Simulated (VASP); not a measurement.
# HfGeS (P4/nmm) in VASP: single point with PBE

Aim: the single point of HfGeS with PBE.

Everything below comes from runs of VASP 6.6.1. Logs are shortened: lines on timing, memory, paths and dates and some standing lists are left out, and cuts for length are marked.

### 1 The crystal as given

Symmetry: P4/nmm, No. 129, tetragonal system. Conventional cell: a = 3.636 Å, b = 3.636 Å, c = 7.993 Å, α = 90.00°, β = 90.00°, γ = 90.00°. Hf (site symmetry 4mm) is surrounded by 5 S at 2.71 to 2.75 Å and 4 Ge at 2.85 Å. Around Ge (site symmetry -4m2) lie 4 Ge at 2.57 Å and 4 Hf at 2.85 Å. Around S (site symmetry 4mm) lie 5 Hf at 2.71 to 2.75 Å.

### 2 Single point, PBE

Input file INCAR:

```
ALGO     = Fast           # electronic algorithm
EDIFF    = 1E-6           # SCF threshold, eV
ENCUT    = 520            # plane-wave cutoff, eV
GGA      = PE             # functional
ISIF     = 2              # what is computed and relaxed
ISMEAR   = 0              # smearing method
LASPH    = T              # aspherical terms in the spheres
LCHARG   = F              # write CHGCAR
LREAL    = F              # projectors in reciprocal space
LWAVE    = F              # write WAVECAR
NBANDS   = 39             # bands
NELM     = 100            # most SCF steps
PREC     = Accurate       # precision mode
SIGMA    = 0.1            # smearing width, eV
```

Input file KPOINTS:

```
k-points
0
Gamma
  10 10 6
```

Input file POSCAR:

```
HfGeS
1.0
    3.6357908306      0.0000000000      0.0000000000
    0.0000000000      3.6357908306      0.0000000000
    0.0000000000      0.0000000000      7.9931641593
Hf Ge S
2 2 2
Direct
    0.0000000000      0.5000000000      0.2748051644
    0.5000000000      0.0000000000      0.7251948356
    0.0000000000      0.0000000000      0.0000000000
    0.5000000000      0.5000000000      0.0000000000
    0.0000000000      0.5000000000      0.6194672434
    0.5000000000      0.0000000000      0.3805327566
```

Potentials or basis: VASP PAW PBE potentials, release 64 (Hf_pv, Ge_d, S).

On the command line:

```
$ cat potpaw_PBE.64/Hf_pv/POTCAR potpaw_PBE.64/Ge_d/POTCAR potpaw_PBE.64/S/POTCAR > POTCAR
$ mpirun -np 1 vasp_std > vasp.out
```

OUTCAR:

```text
EDIFF = 1E-6
   ENCUT = 520
   GGA = PE
   ISIF = 2
   ISMEAR = 0
   LASPH = T
   LREAL = F
   NELM = 100
   PREC = Accurate

 ion  position               nearest neighbor table
   1  0.000  0.500  0.275-   6 2.71   6 2.71   6 2.71   6 2.71   5 2.75   3 2.85   4 2.85   4 2.85
                             3 2.85
   2  0.500  0.000  0.725-   5 2.71   5 2.71   5 2.71   5 2.71   6 2.75   3 2.85   3 2.85   4 2.85
                             4 2.85
   3  0.000  0.000  0.000-   4 2.57   4 2.57   4 2.57   4 2.57   2 2.85   2 2.85   1 2.85   1 2.85

   4  0.500  0.500  0.000-   3 2.57   3 2.57   3 2.57   3 2.57   2 2.85   1 2.85   1 2.85   2 2.85

   5  0.000  0.500  0.619-   2 2.71   2 2.71   2 2.71   2 2.71   1 2.75
   6  0.500  0.000  0.381-   1 2.71   1 2.71   1 2.71   1 2.71   2 2.75

  LATTYP: Found a simple tetragonal cell.
 ALAT       =     3.6357908306
 C/A-ratio  =     2.1984664497

  Lattice vectors:

 A1 = (   3.6357908306,   0.0000000000,   0.0000000000)
 A2 = (   0.0000000000,   3.6357908306,   0.0000000000)
 A3 = (   0.0000000000,   0.0000000000,   7.9931641593)

Analysis of symmetry for initial positions (statically):
=====================================================================
 Subroutine PRICEL returns:
 Original cell was already a primitive cell.

 Routine SETGRP: Setting up the symmetry group for a
 simple tetragonal supercell.

 Subroutine GETGRP returns: Found 16 space group operations
 (whereof  8 operations were pure point group operations)
 out of a pool of 16 trial point group operations.

The static configuration has the point symmetry D_2d.
 The point group associated with its full space group is D_4h.

Analysis of symmetry for dynamics (positions and initial velocities):
=====================================================================
 Subroutine PRICEL returns:
 Original cell was already a primitive cell.

 Routine SETGRP: Setting up the symmetry group for a
 simple tetragonal supercell.

 Subroutine GETGRP returns: Found 16 space group operations
 (whereof  8 operations were pure point group operations)
 out of a pool of 16 trial point group operations.

The dynamic configuration has the point symmetry D_2d.
 The point group associated with its full space group is D_4h.

 Subroutine INISYM returns: Found 16 space group operations
 (whereof  8 operations are pure point group operations),
 and found     1 'primitive' translations

----------------------------------------------------------------------------------------

[... 100 lines left out ...]
   EDIFF  = 0.1E-05   stopping-criterion for ELM
   LREAL  =      F    real-space projection
[... 7 lines left out ...]
   TEBEG  =    0.0;   TEEND  =   0.0 temperature during run
   PSTRESS=    0.0 pullay stress
   NELECT =      60.0000    total number of electrons
   NUPDOWN=      -1.0000    fix difference up-down
   EMIN   =  10.00;   EMAX   =-10.00  energy-range for DOS
   EFERMI =   0.00;   METHOD = LEGACY
   ISMEAR =     0;   SIGMA  =   0.10  broadening in eV -4-tet -1-fermi 0-gaus
   EFERMI_NEDOS =   21; number of points for ismear=-14 and -15
   IALGO  =     68    algorithm
   IMIX   =      4    mixing-type and parameters
     AMIX     =   0.40;   BMIX     =  1.00
     AMIX_MAG =   1.60;   BMIX_MAG =  1.00
  volume/ion in A,a.u.               =      17.61       118.84
  Fermi-wavevector in a.u.,A,eV,Ry     =   1.355667  2.561839 25.005242  1.837833
  Thomas-Fermi vector in A             =   2.482735
   LORBIT       =      0    0 simple, 1 ext, 2 COOP (PROOUT), +10 PAW based schemes
   GGA     = PE    functional components
   LHFCALC =     F    Hartree Fock is set to
   AEXX    =    0.0000 exact exchange contribution
   IVDW    =     0    specifies the selected vdW correction
   LEPSILON=     F    determine dielectric tensor
   LRPA    =     F    only Hartree local field effects (RPA)
 non-spin polarized calculation
 RMM-DIIS sequential band-by-band and
 Gauss-broadening in eV      SIGMA  =   0.10
  energy-cutoff  :      520.00
  volume of cell :      105.66
 maximum number of plane-waves:      2880
 NGX is ok and might be reduce to    28
   NGX = 13   NGY = 13   NGZ = 29

 number of electron      60.0000036 magnetization

 Free energy of the ion-electron system (eV)
  ---------------------------------------------------
  ext. energy  EPLUGINS =         0.00000000
  ---------------------------------------------------
  free energy    TOTEN  =       -43.44929723 eV

  energy without entropy =      -43.44214965  energy(sigma->0) =      -43.44572344

 E-fermi :   7.7629     XC(G=0): -11.4919

 val. band max:        7.7616726126   @ k =   0.1000   0.0000   0.0000
 cond. band min:       7.7661639304   @ k =   0.2000   0.1000   0.5000
 fundamental gap:      0.0044913178
 Fermi energy:         7.7629348631

 k-point     1 :       0.0000    0.0000    0.0000
  band No.  band energies     occupation
      1     -24.1828      2.00000
      2     -24.1534      2.00000
      3     -24.1534      2.00000
      4     -24.1531      2.00000
      5     -24.1505      2.00000
      6     -24.1505      2.00000
[... 997 lines left out ...]
     38      11.0175      0.00000
     39      11.7414      0.00000

 [... further k-points ...]

------------------------ aborting loop because EDIFF is reached ----------------------------------------

  FORCE on cell =-STRESS in cart. coord.  units (eV):
  Direction    XX          YY          ZZ          XY          YZ          ZX
  --------------------------------------------------------------------------------------
  -------------------------------------------------------------------------------------
  Total       -0.3836318     -0.3836318     -0.4062408      0.0000000      0.0000000      0.0000000
  in kB       -5.8171280     -5.8171280     -6.1599553      0.0000000      0.0000000      0.0000000
  external PRESSURE =      -5.9314038 kB  Pullay stress =       0.0000000 kB

 VOLUME and BASIS-vectors are now :
 -----------------------------------------------------------------------------
  energy-cutoff  :      520.00
  volume of cell :      105.66
      direct lattice vectors                 reciprocal lattice vectors
     3.635790831  0.000000000  0.000000000     0.275043325  0.000000000  0.000000000
     0.000000000  3.635790831  0.000000000     0.000000000  0.275043325  0.000000000
     0.000000000  0.000000000  7.993164159     0.000000000  0.000000000  0.125106901

 POSITION                                       TOTAL-FORCE (eV/Angst)
 -----------------------------------------------------------------------------------
      0.00000      1.81790      2.19656        -0.000000      0.000000      0.020320
      1.81790      0.00000      5.79660        -0.000000      0.000000     -0.020320
      0.00000      0.00000      0.00000        -0.000000     -0.000000      0.000000
      1.81790      1.81790      0.00000         0.000000      0.000000      0.000000
      0.00000      1.81790      4.95150        -0.000000     -0.000000      0.017907
      1.81790      0.00000      3.04166        -0.000000      0.000000     -0.017907
 -----------------------------------------------------------------------------------
    total drift:                                0.000000      0.000000     -0.000000

  FREE ENERGIE OF THE ION-ELECTRON SYSTEM (eV)
  ---------------------------------------------------
  free  energy   TOTEN  =       -43.4492972274 eV

  energy  without entropy=      -43.4421496462  energy(sigma->0) =      -43.44572344
```

Wall time 6.4 min (1 thread of Intel Xeon Platinum 8488C (Sapphire Rapids), shared host); peak memory 0.42 GiB.

What came out:

```
Free energy            : -43.4493 eV
Pressure               : -0.6 GPa
Largest force          : 0.020 eV/Å
Band gap on the k mesh : none (metal or under the smearing width)
```

Forces in eV/Å, atoms in the order of the input:
```
Hf   0.000  0.000  0.020
Hf   0.000  0.000 -0.020
Ge   0.000  0.000  0.000
Ge   0.000  0.000  0.000
S    0.000  0.000  0.018
S    0.000  0.000 -0.018
```

Levels at points of the mesh, in eV from the Fermi level:
```tsv
k point	band 28	band 29	band 30	band 31	band 32	band 33
(0.00, 0.00, 0.00)	-2.60	-2.41	-1.54	-0.45	0.40	1.09
(0.50, 0.00, 0.00)	-2.10	-0.65	-0.65	0.54	0.54	1.62
(0.50, 0.50, 0.00)	-4.26	-2.53	-2.53	2.59	2.60	2.62
(0.00, 0.00, 0.50)	-2.74	-2.59	-2.59	0.10	1.11	1.15
(0.50, 0.00, 0.50)	-2.26	-0.35	-0.35	0.69	0.69	1.70
(0.50, 0.50, 0.50)	-4.05	-2.68	-2.68	1.20	1.20	2.62
```

The run has no spin-orbit coupling, so splittings on Hf are missing.
